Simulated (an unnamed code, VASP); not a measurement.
# Cross-check of Sn between VASP and the unnamed code

Wanted: the spread between two codes on one cell, functional and k mesh. Of the first pair: The structure shown is the end of the unnamed-code relaxation below.

Method: plane waves, with VASP 6.6.1 beside it; LDA, in the unnamed code.

## Step 1: Starting point

It takes space group Imma (No. 74, orthorhombic). The conventional cell has a = 4.568 Å, b = 4.715 Å, c = 6.378 Å, α = 90.00°, β = 90.00°, γ = 90.00°. Nearest to Sn lie 4 Sn at 2.81 to 2.83 Å.

## Step 2: unnamed code: relaxation, LDA

The unnamed code runs on its PAW soft_1 files.

This run makes the geometry at which the two programs are then compared.

The input, input.yaml:

```yaml
crystal:
  lattice:
    - [0.0511547822, 3.2826768937, 3.2053704295]
    - [3.2826768937, 0.0511547822, 3.2053704295]
    - [3.3338316759, 3.3338316759, 0.0]
  atoms:
    - { symbol: Sn, position: [0.5019535068, 0.5019535068, 0.4980464932] }
    - { symbol: Sn, position: [0.7480464932, 0.7480464932, 0.7519535068] }
  conventional_axes: [[0, 0, 1], [1, -1, 0], [1, 1, -1]]
kpoints:
  mp_grid: { grid: [12, 12, 12] }
hamiltonian:
  xc: lda
  pseudopotentials: { kind: paw, paw: { folder: soft_1 }, xc_functional: pbe }
scf:
  occupations: { method: methfessel_paxton, width: 0.2 }
output:
  forces: true
  stress: true
  eigenvalues: true
relax:
  adjacent_minimum: "off"
  f_tol: 0.001
  max_steps: 60
  cell: { stress_tol: 0.01, fix: [a, angles] }
```

On the command line:

```console
$ dft run input.yaml --threads 4 --pin off --max-ram 10240MiB --backend cpu --events-out ev --progress --plain --runs-dir out
```

Numbers of over 12 decimals in the logs are rounded to 6 here.

The program printed:

```text
Engine: dft, aarch64-unknown-linux-gnu
Pseudopotentials: kind: paw
Pseudopotential: Sn, paw, valence charge 14, recommended cutoff 420 eV (normal), soft_1/Sn.paw
Functional definition: SPW92
  exchange = slater_x
  correlation = pw_c
Crystal: 2 atoms, lattice volume = 69.065 Å³
Basis set: ecut = 420 eV, 1363 PW (Γ)
Bands: 18, of which v1, the nominal top of the filled ones, is band 14 counted from 1 (13 counted from 0)
Symmetry: 8 space group operations
Space group: Imma (ITA 74), of the structure as read, at distance tolerance 4.1e-5 Å
k-points: 280 of 1728
Non-local potential: Sn, projectors of the file, l = 0: 2, l = 1: 2, l = 2: 2, l = 3: 1
PAW form: soft (Blöchl's): semilocal exchange-correlation on the pseudo side does not see the compensation charge
PAW frozen core: Sn, regenerated for the run's functional, and the local potential with it (the file was generated under x = pbe(κ = 0.804, μ = 0.219515), c = pbe(β = 0.066725))
PAW one-centre angular grid: Sn, 590 points (default); XC on 64 Gauss nodes
Initial density: superposition of atomic densities (chi_scale 0.1, normalization cell)
Initial wavefunctions: pseudopotential atomic-orbital guess
Functional: x = slater, c = lda
SCF iter   1: F=—  HF=-11759.264161 eV  |F-HF|=—  |Δ(HF+E_count)|=         —  Δρ=2.20e-2  dr2=3.78e-1  ethr=3.10e-3  ⟨swp⟩=5.6  Hψ=26016  notcnv=0
preconditioner: auto → Kerker (q_TF=auto, 2.347 Å⁻¹)  [metal: Δε(μ)=0.035 eV  Ē_g=19.891 eV  σ=0.200 eV  W_gap=0.14  n_scr=14 (ndim 8)  ℏωp=23.6 eV  f_vac=0.006  D(μ)=0.15/eV (n_scr^D=0)]
SCF iter   2: F=—  HF=-11759.188975 eV  |F-HF|=—  |Δ(HF+E_count)|=   7.52e-2  S|Δr|=    0.00e0  Δρ=1.40e-2  dr2=1.78e-1  ethr=1.35e-3  ⟨swp⟩=1.0  Hψ=7283  notcnv=0
SCF iter   3: F=—  HF=-11759.139920 eV  |F-HF|=—  |Δ(HF+E_count)|=   4.91e-2  S|Δr|=    0.00e0  Δρ=3.06e-3  dr2=1.74e-2  ethr=6.35e-4  ⟨swp⟩=1.3  Hψ=5382  notcnv=0
SCF iter   4: F=—  HF=-11759.137445 eV  |F-HF|=—  |Δ(HF+E_count)|=   2.47e-3  S|Δr|=    0.00e0  Δρ=1.54e-3  dr2=3.01e-3  ethr=6.23e-5  ⟨swp⟩=2.0  Hψ=6120  notcnv=0
SCF iter   5: F=—  HF=-11759.137618 eV  |F-HF|=—  |Δ(HF+E_count)|=   1.73e-4  S|Δr|=    0.00e0  Δρ=2.65e-4  dr2=5.92e-5  ethr=1.08e-5  ⟨swp⟩=2.0  Hψ=6164  notcnv=0
SCF iter   6: F=—  HF=-11759.137638 eV  |F-HF|=—  |Δ(HF+E_count)|=   2.05e-5  S|Δr|=    0.00e0  Δρ=5.19e-5  dr2=1.61e-6  ethr=2.12e-7  ⟨swp⟩=2.0  Hψ=6176  notcnv=0
SCF iter   7: F=-11759.137640 eV  HF=-11759.137640 eV  |F-HF|=6.19e-8  |Δ(HF+E_count)|=   1.97e-6  S|Δr|=    0.00e0  Δρ=1.04e-5  dr2=8.17e-8  ethr=3.57e-10  ⟨swp⟩=5.8  Hψ=29220  notcnv=0
SCF 1 converged in 7 iterations: F = -11759.137640 eV  dr2 = 8.17e-8
  greatest PAW one-centre occupation: 0.992 electrons in one spin orbital (limit 2), on the Sn atom at site 1 (counted from 0), in its partial waves of l = 2
relax step   1: F+E_penalty+E_count = -11759.13764041 eV  Δ(F+E_penalty+E_count) = +0.000e0 eV  max|allowed force component| = 7.580e-2 eV/Å  Δτ_max = 0.0000 Å  P = -0.783 GPa  Ω = 69.065 Å³  fix = [a, alpha, beta, gamma]  reactions: a -2.059 GPa  (7 SCF iters, dr2 threshold 1.00e-7 eV, accepted)
[...]
relax step   2: F+E_penalty+E_count = -11759.13742438 eV  Δ(F+E_penalty+E_count) = +2.160e-4 eV  max|allowed force component| = 1.184e-1 eV/Å  Δτ_max = 0.0150 Å  P = -0.488 GPa  Ω = 68.524 Å³  energy of the carried Pulay correction = +2.435e-5 eV  fix = [a, alpha, beta, gamma]  (5 SCF iters, dr2 threshold 2.00e-7 eV, rejected (line search))
[...]
relax step   3: F+E_penalty+E_count = -11759.13835712 eV  Δ(F+E_penalty+E_count) = -7.167e-4 eV  max|allowed force component| = 6.527e-3 eV/Å  Δτ_max = 0.0054 Å  P = -0.657 GPa  Ω = 68.831 Å³  energy of the carried Pulay correction = +1.054e-5 eV  fix = [a, alpha, beta, gamma]  reactions: a -1.795 GPa  (10 SCF iters, accepted)
[...]
relax step   4: F+E_penalty+E_count = -11759.13843524 eV  Δ(F+E_penalty+E_count) = -7.813e-5 eV  max|allowed force component| = 5.959e-4 eV/Å  Δτ_max = 0.0004 Å  P = -0.578 GPa  Ω = 68.696 Å³  energy of the carried Pulay correction = +1.658e-5 eV  fix = [a, alpha, beta, gamma]  reactions: a -1.711 GPa  (4 SCF iters, dr2 threshold 4.77e-8 eV, accepted)
[...]
relax step   5: F+E_penalty+E_count = -11759.13843648 eV  Δ(F+E_penalty+E_count) = -1.241e-6 eV  max|allowed force component| = 5.398e-5 eV/Å  Δτ_max = 0.0000 Å  P = -0.569 GPa  Ω = 68.683 Å³  energy of the carried Pulay correction = +1.721e-5 eV  fix = [a, alpha, beta, gamma]  reactions: a -1.706 GPa  (4 SCF iters, dr2 threshold 4.20e-10 eV, accepted)
[...]
relax step   6: F+E_penalty+E_count = -11759.13842024 eV  Δ(F+E_penalty+E_count) = +1.624e-5 eV  max|allowed force component| = 5.447e-5 eV/Å  Δτ_max = 0.0000 Å  P = -0.569 GPa  Ω = 68.683 Å³  fix = [a, alpha, beta, gamma]  reactions: a -1.706 GPa  stress off target by 1.16e-3 GPa on what of the cell is left free  SCF on the basis re-selected at this cell (its energy is not comparable with the rows above)  (5 SCF iters)
basis re-selected at this cell: Δ(F+E_penalty+E_count) = +1.624e-5 eV, ΔP = -0.000 GPa vs the last step (what re-selecting the basis moved, of the pressure what is left beyond the Pulay correction that the steps carried, after the strain that the cell walked since its last selection, with what the two solves' SCF thresholds leave and, on support functions, any second-order correction that the steps lacked; it is no m [...]
SCF converged after 5 iterations
Stability not checked: this state was not tested for a lower state beside it, because cold or Methfessel-Paxton smearing, or corrected tetrahedra, fill the levels in a way that the test cannot read (fill_not_monotonic; see scf.lower_state_search)
Free energy (F): -11759.138420 eV
Harris-Foulkes:  -11759.138420 eV  (|F-HF|=3.64e-12)
Internal energy: -11759.138513 eV  (E = F + TS)
E sigma→0 (E₀):  -11759.138443 eV
Entropy (-TS):   0.000093 eV (0.046 meV/atom)
Fermi energy:    7.468956 eV
--- Per-component energies (eV) ---
  E_band       = -256.189433
  E_kinetic    = 338.917715
  E_local      = -2635.025530  (includes V_loc(G=0)·N_el)
  E_nonlocal   = 298.947901
  E_hartree    = 1277.557504
  E_xc         = -249.907040
  E_vxc        = -162.173013  (∫ρ·V_xc dr)
  E_paw        = -8451.280524  (= ΣΔE_a)
  E_vpaw       = -651.972021  (= ΣTr[D̂ρ^β])
  E_aug_tail   = 0.000545  (compensation charges beyond the density's cutoff)
  E_ewald      = -2339.198866
  E_core_change = 0.849782  (= ΣΔE_core)
  E_smearing   = 0.000093  (= −TS)
  E_closure    = 0.000000  (closes the sum)
  Σ components = -11759.138420   (vs F -11759.138420, Δ=0.00e0)
--- Forces (eV/Å), atoms counted from 1 ---
  atom   1  Sn     0.00000000     0.00000000    -0.00005447
  atom   2  Sn    -0.00000000    -0.00000000     0.00005447
  max |Σ_I F_I| component: 8.67e-19 eV/Å
--- Stress (GPa, compression-positive) ---
       -0.853621      -0.852742      -0.000000
       -0.852742      -0.853621      -0.000000
       -0.000000      -0.000000      -0.001159
  P = ⅓ Tr σ = -0.5695 GPa (-5.695 kbar)
--- Band table (eV; the first three rows and the last of 280) ---
  k-point 0: bands = [... 10 lower, -3.1461, 6.5652, 7.3891, 7.6374, 7.6844, 9.5823, 9.5901, 9.7690]
  k-point 1: bands = [... 10 lower, -3.0808, 5.7288, 7.4559, 7.4953, 7.9152, 9.7058, 9.9099, 9.9387]
  k-point 2: bands = [... 10 lower, -2.8880, 4.5046, 7.1852, 7.1886, 7.9983, 10.0744, 10.2905, 10.7723]
  k-point 279: bands = [... 10 lower, -0.0674, 0.0377, 4.7960, 5.0966, 7.9235, 8.3506, 15.0214, 15.2172]
--- Relaxed structure (5 steps of the walk, 4 accepted, 1 SCFs on fresh bases) ---
  F+E_penalty+E_count = -11759.13842024 eV   max|allowed force component| = 5.447e-5 eV/Å   (the final SCF, on the basis selected at the relaxed cell)
  cell:  # Å, volume = 68.6825 Å³
    - [0.051880, 3.281952, 3.189044]
    - [3.281952, 0.051880, 3.189044]
    - [3.333832, 3.333832, 0.0]
  atoms:
    - { symbol: Sn, position: [0.502862, 0.502862, 0.497138] }
    - { symbol: Sn, position: [0.747138, 0.747138, 0.752862] }
```

Wall time 31 s (4 threads of Arm Neoverse V1, shared host); peak memory 0.58 GiB.

Reading the cycles: dr2 is the Hartree energy of the density residual (eV), the measure of convergence; HF is the Harris–Foulkes estimate of the energy, which meets the free energy F at convergence.

## Step 3: VASP: single point, LDA, pair 1

The same cell, functional (in two slightly different forms), mesh and smearing now go to VASP, with its own data sets.

Lines of VASP's logs that name or quote its potential files are left out.

The input, INCAR:

```
SYSTEM = Sn
PREC = Accurate
ENCUT = 500
EDIFF = 1E-06
NELM = 120
ISMEAR = 1
SIGMA = 0.2
LREAL = .FALSE.
ALGO = Normal
GGA = CA
NBANDS = 20
LORBIT = 11
LWAVE = .FALSE.
LCHARG = .FALSE.
ISIF = 2
LASPH = .TRUE.
GGA_COMPAT = .FALSE.
KPAR = 2
```

The input, POSCAR:

```
Sn
1.0
    0.0518799920      3.2819516839      3.1890435252
    3.2819516839      0.0518799920      3.1890435252
    3.3338316759      3.3338316759      0.0000000000
Sn
2
Direct
    0.5028619000      0.5028619000      0.4971381000
    0.7471381000      0.7471381000      0.7528619000
```

The input, KPOINTS:

```
Automatic mesh
0
Gamma
12 12 12
0 0 0
```

Potentials, in the order of the species: Sn_d (LDA family, release 64).

On the command line:

```console
$ mpirun -np 2 vasp_std
```

The program printed:

```text
[banner, memory and clock lines left out]
running    2 mpi-ranks, on    1 nodes
 distrk:  each k-point on    1 cores,    2 groups
 distr:  one band on    1 cores,    1 groups

 POSCAR found type information on POSCAR Sn
 POSCAR found :  1 types and       2 ions
 LDA part: xc-table for (Slater(with rela. corr.)+CA(PZ))
 , standard interpolation
 POSCAR, INCAR and KPOINTS ok, starting setup
 FFT: planning ... GRIDC
 FFT: planning ... GRID_SOFT
 FFT: planning ... GRID
 WAVECAR not read
 entering main loop
       N       E                     dE             d eps       ncg     rms          rms(c)
DAV:   1     0.222026937934E+03    0.22203E+03   -0.14771E+04 11264   0.199E+03
DAV:   2     0.148457137962E+02   -0.20718E+03   -0.20344E+03 11252   0.440E+02
DAV:   3    -0.827699324890E+01   -0.23123E+02   -0.22983E+02 12764   0.144E+02
DAV:   4    -0.903012242388E+01   -0.75313E+00   -0.75260E+00 12708   0.293E+01
DAV:   5    -0.905622935203E+01   -0.26107E-01   -0.26106E-01 15380   0.536E+00    0.327E+00
DAV:   6    -0.897252699641E+01    0.83702E-01   -0.42560E-02 14072   0.227E+00    0.184E+00
DAV:   7    -0.893130327156E+01    0.41224E-01   -0.61393E-02 11652   0.224E+00    0.147E-01
DAV:   8    -0.893184270739E+01   -0.53944E-03   -0.54981E-03 12860   0.837E-01    0.542E-02
DAV:   9    -0.893192557394E+01   -0.82867E-04   -0.19192E-04 14760   0.104E-01    0.162E-02
DAV:  10    -0.893192767047E+01   -0.20965E-05   -0.15587E-05 14276   0.455E-02    0.384E-03
DAV:  11    -0.893192806459E+01   -0.39412E-06   -0.13288E-06  9960   0.833E-03
   1 F= -.89319281E+01 E0= -.89319554E+01  d E =0.818967E-04
```

From OUTCAR (step 3):

```text
ion  position               nearest neighbor table
   1  0.503  0.503  0.497-   2 2.81   2 2.81   2 2.83   2 2.83
   2  0.747  0.747  0.753-   1 2.81   1 2.81   1 2.83   1 2.83

  LATTYP: Found a body centered orthorhombic cell.
 ALAT       =     4.5680111941
 B/A-ratio  =     1.0321231211
 C/A-ratio  =     1.3962503110

 Subroutine GETGRP returns: Found  8 space group operations
 (whereof  4 operations were pure point group operations)

The static configuration has the point symmetry C_2v.
 The point group associated with its full space group is D_2h.

 Found    280 irreducible k-points:

   k-points           NKPTS =    280   k-points in BZ     NKDIM =    280   number of bands    NBANDS=     20

   dimension x,y,z NGX =    36 NGY =   36 NGZ =   36
   dimension x,y,z NGXF=    72 NGYF=   72 NGZF=   72

   ENCUT  =  500.0 eV  36.75 Ry    6.06 a.u.   8.34  8.34  8.60*2*pi/ulx,y,z

   NELECT =      28.0000    total number of electrons

 k-points in reciprocal lattice and weights: Automatic mesh
   0.00000000  0.00000000  0.00000000       0.001
   0.08333333  0.00000000  0.00000000       0.002
   0.16666667  0.00000000  0.00000000       0.002
   0.25000000  0.00000000  0.00000000       0.002
   0.33333333  0.00000000  0.00000000       0.002
   0.41666667  0.00000000  0.00000000       0.002
   0.50000000  0.00000000  0.00000000       0.001
   0.08333333  0.08333333  0.00000000       0.001
   0.16666667  0.08333333  0.00000000       0.002
[...]
0.25000000  0.25000000  0.50000000       0.001
  -0.25000000  0.25000000  0.50000000       0.001

 average (electrostatic) potential at core
       1-101.4443       2-101.4443

 E-fermi :   5.3031

 k-point     1 :       0.0000    0.0000    0.0000
  band No.  band energies     occupation
    ...
      9     -15.9112      2.00000
     10     -15.9100      2.00000
     11      -5.2993      2.00000
     12       4.4518      2.00000
     13       5.2151      1.67045
     14       5.4646      0.01612
     15       5.5109     -0.05743
     16       7.4068     -0.00000
     17       7.4139     -0.00000
     18       7.5929     -0.00000
    ...

 k-point     2 :       0.0833    0.0000    0.0000
  band No.  band energies     occupation
    ...
     10     -15.8980      2.00000
     11      -5.2306      2.00000
     12       3.7079      2.00000
     13       5.0739      2.06880
     14       5.3410      0.68520
     15       5.7406     -0.00833
     16       7.5941     -0.00000
     17       7.6507     -0.00000
     18       7.8100     -0.00000
     19      10.5901      0.00000
    ...

 k-point     3 :       0.1667    0.0000    0.0000
  band No.  band energies     occupation
    ...
     10     -15.8837      2.00000
     11      -5.0274      2.00000
     12       2.5051      2.00000
     13       4.7695      2.00106
     14       5.0314      2.06635
     15       5.6903     -0.01955
     16       7.9735     -0.00000
     17       8.0503     -0.00000
     18       8.6266     -0.00000
     19      11.3746      0.00000
    ...

  Total       -0.3610000     -0.3610000      0.0060122     -0.3664193      0.0000000      0.0000000
  in kB       -8.4211529     -8.4211529      0.1402479     -8.5475686      0.0000000      0.0000000
  external PRESSURE =      -5.5673526 kB  Pullay stress =       0.0000000 kB

  energy-cutoff  :      500.00
  volume of cell :       68.68
      direct lattice vectors                 reciprocal lattice vectors
     0.051879992  3.281951684  3.189043525    -0.154795326  0.154795326  0.156786822
     3.281951684  0.051879992  3.189043525     0.154795326 -0.154795326  0.156786822
     3.333831676  3.333831676  0.000000000     0.149977578  0.149977578 -0.156786822

 POSITION                                       TOTAL-FORCE (eV/Angst)
 -----------------------------------------------------------------------------------
      3.33383      3.33383      3.20730        -0.000000     -0.000000      0.000153
      5.00075      5.00075      4.76531         0.000000      0.000000     -0.000153
 -----------------------------------------------------------------------------------
    total drift:                                0.000000      0.000000      0.000000

  FREE ENERGIE OF THE ION-ELECTRON SYSTEM (eV)
  ---------------------------------------------------
  free  energy   TOTEN  =        -8.9319280646 eV

  energy  without entropy=       -8.9320099613  energy(sigma->0) =       -8.93195536

 total charge
# of ion       s       p       d       tot
------------------------------------------
    1        1.180   1.209   9.967  12.355
    2        1.180   1.209   9.967  12.355
--------------------------------------------------
tot          2.359   2.419  19.933  24.711

[... 3 further parts left out ...]
```

The run ends at a pressure of -0.56 GPa, with forces up to 1.5e-4 eV/Å.

## Step 4: Side by side

Known differences besides the potentials themselves: the two LDA forms differ slightly; the cutoff is 420 eV in the unnamed code and 500 eV in VASP; VASP's log shows a relativistic correction to its local exchange, the unnamed code's none; the unnamed code's pressure holds a Pulay correction, VASP's none. Total energies have different zeros and are not compared.

The two programs side by side:

| quantity | unnamed code | VASP | difference |
| --- | --- | --- | --- |
| pressure (GPa) | -0.57 | -0.56 | -0.01 |

## Step 5: unnamed code: relaxation, LDA

This run makes the geometry at which the two programs are then compared. The cell compared in this pair holds 68.97 Å³, against 68.68 Å³ for the pair before.

The structure compared here is the end of the unnamed-code relaxation.

input.yaml, the sections that differ from step 2:

```yaml
crystal:
  lattice:
    - [0.068063641, 3.2981353328, 3.1890435252]
    - [3.2981353328, 0.068063641, 3.1890435252]
    - [3.3661989737, 3.3661989737, 0.0]
  atoms:
    - { symbol: Sn, position: [0.5028619, 0.5028619, 0.4971381] }
    - { symbol: Sn, position: [0.7471381, 0.7471381, 0.7528619] }
  conventional_axes: [[0, 0, 1], [1, -1, 0], [1, 1, -1]]
# kpoints, hamiltonian, scf, output, relax: as in step 2
```

On the command line:

```console
$ dft run input.yaml --threads 4 --pin off --max-ram 10240MiB --backend cpu --events-out ev --progress --plain --runs-dir out
```

The program printed:

```text
[...]
Crystal: 2 atoms, lattice volume = 69.349 Å³
Basis set: ecut = 420 eV, 1359 PW (Γ)
Bands: 18, of which v1, the nominal top of the filled ones, is band 14 counted from 1 (13 counted from 0)
Symmetry: 8 space group operations
[...]
k-points: 280 of 1728
[...]
k-point 279: bands = [... 10 lower, -0.1037, 0.0425, 4.6842, 5.0713, 7.7767, 8.3283, 14.9186, 15.1799]
--- Relaxed structure (5 steps of the walk, 4 accepted, 1 SCFs on fresh bases) ---
[...]
cell:  # Å, volume = 68.9690 Å³
    - [0.068423, 3.297776, 3.172260]
    - [3.297776, 0.068423, 3.172260]
    - [3.3661989737, 3.3661989737, -5.277752078432747e-11]
  atoms:
    - { symbol: Sn, position: [0.503726, 0.503726, 0.496274] }
    - { symbol: Sn, position: [0.746274, 0.746274, 0.753726] }
[key lines of the parts left out:]
SCF converged after 5 iterations
Free energy (F): -11759.130187 eV
Fermi energy:    7.427734 eV
P = ⅓ Tr σ = -0.7541 GPa (-7.541 kbar)
```

Elapsed: 31 s, on 4 threads of Arm Neoverse V1, shared host; peak memory 0.57 GiB.

## Step 6: VASP: single point, LDA, pair 2

The same cell, functional (in two slightly different forms), mesh and smearing now go to VASP, with its own data sets.

INCAR is that of step 3.

The input, POSCAR:

```
Sn
1.0
    0.0684234340      3.2977755398      3.1722595386
    3.2977755398      0.0684234340      3.1722595386
    3.3661989737      3.3661989737     -0.0000000001
Sn
2
Direct
    0.5037262868      0.5037262868      0.4962737132
    0.7462737132      0.7462737132      0.7537262868
```

KPOINTS is that of step 3.

On the command line:

```console
$ mpirun -np 2 vasp_std
```

The program printed:

```text
[... set-up lines as in an earlier step ...]
 entering main loop
       N       E                     dE             d eps       ncg     rms          rms(c)
DAV:   1     0.222595273654E+03    0.22260E+03   -0.14775E+04 11272   0.199E+03
DAV:   2     0.149328253849E+02   -0.20766E+03   -0.20396E+03 11224   0.442E+02
DAV:   3    -0.826013443660E+01   -0.23193E+02   -0.23046E+02 12764   0.144E+02
DAV:   4    -0.902049901773E+01   -0.76036E+00   -0.75982E+00 12760   0.295E+01
[...]
DAV:   9    -0.892378512623E+01   -0.76774E-04   -0.21105E-04 14964   0.111E-01    0.184E-02
DAV:  10    -0.892378851975E+01   -0.33935E-05   -0.16039E-05 13412   0.440E-02    0.359E-03
DAV:  11    -0.892378881345E+01   -0.29369E-06   -0.14603E-06 10016   0.920E-03
   1 F= -.89237888E+01 E0= -.89239108E+01  d E =0.365967E-03
```

From OUTCAR (step 6):

```text
  Total       -0.4850906     -0.4850906      0.0024913     -0.4878374      0.0000000      0.0000000
  in kB      -11.2688480    -11.2688480      0.0578733    -11.3326591      0.0000000      0.0000000
  external PRESSURE =      -7.4932742 kB  Pullay stress =       0.0000000 kB

 POSITION                                       TOTAL-FORCE (eV/Angst)
 -----------------------------------------------------------------------------------
      3.36620      3.36620      3.19590         0.000000      0.000000      0.000267
      5.04930      5.04930      4.73475        -0.000000     -0.000000     -0.000267
 -----------------------------------------------------------------------------------
    total drift:                                0.000000      0.000000      0.000000

  FREE ENERGIE OF THE ION-ELECTRON SYSTEM (eV)
  ---------------------------------------------------
  free  energy   TOTEN  =        -8.9237888134 eV

  energy  without entropy=       -8.9241547802  energy(sigma->0) =       -8.92391080

[... 1 part as in an earlier step ...]

[... 2 further parts left out ...]
[key lines of the parts left out:]
E-fermi :   5.2695
```

The run ends at a pressure of -0.75 GPa, with forces up to 2.7e-4 eV/Å.

## Step 7: Side by side

The two programs side by side:

```csv
quantity,unnamed code,VASP,difference
pressure (GPa),-0.75,-0.75,0.00
```

[end of part 1 of 2]

[Lines on the potential files, build, host, timing and source positions are cut from VASP's logs without a mark.]

[Logs are printed without paths, hosts, clocks, repeated set-up lines and the standing remarks that a program may print on its own settings, such as how far it seeks lower states.]

[Hosts, paths, dates, database ids (printed as entryN), source tags and the programs' standing remarks are cut or masked in the printed files.]

[VASP runs that did not converge can be left out without a line of their own.]
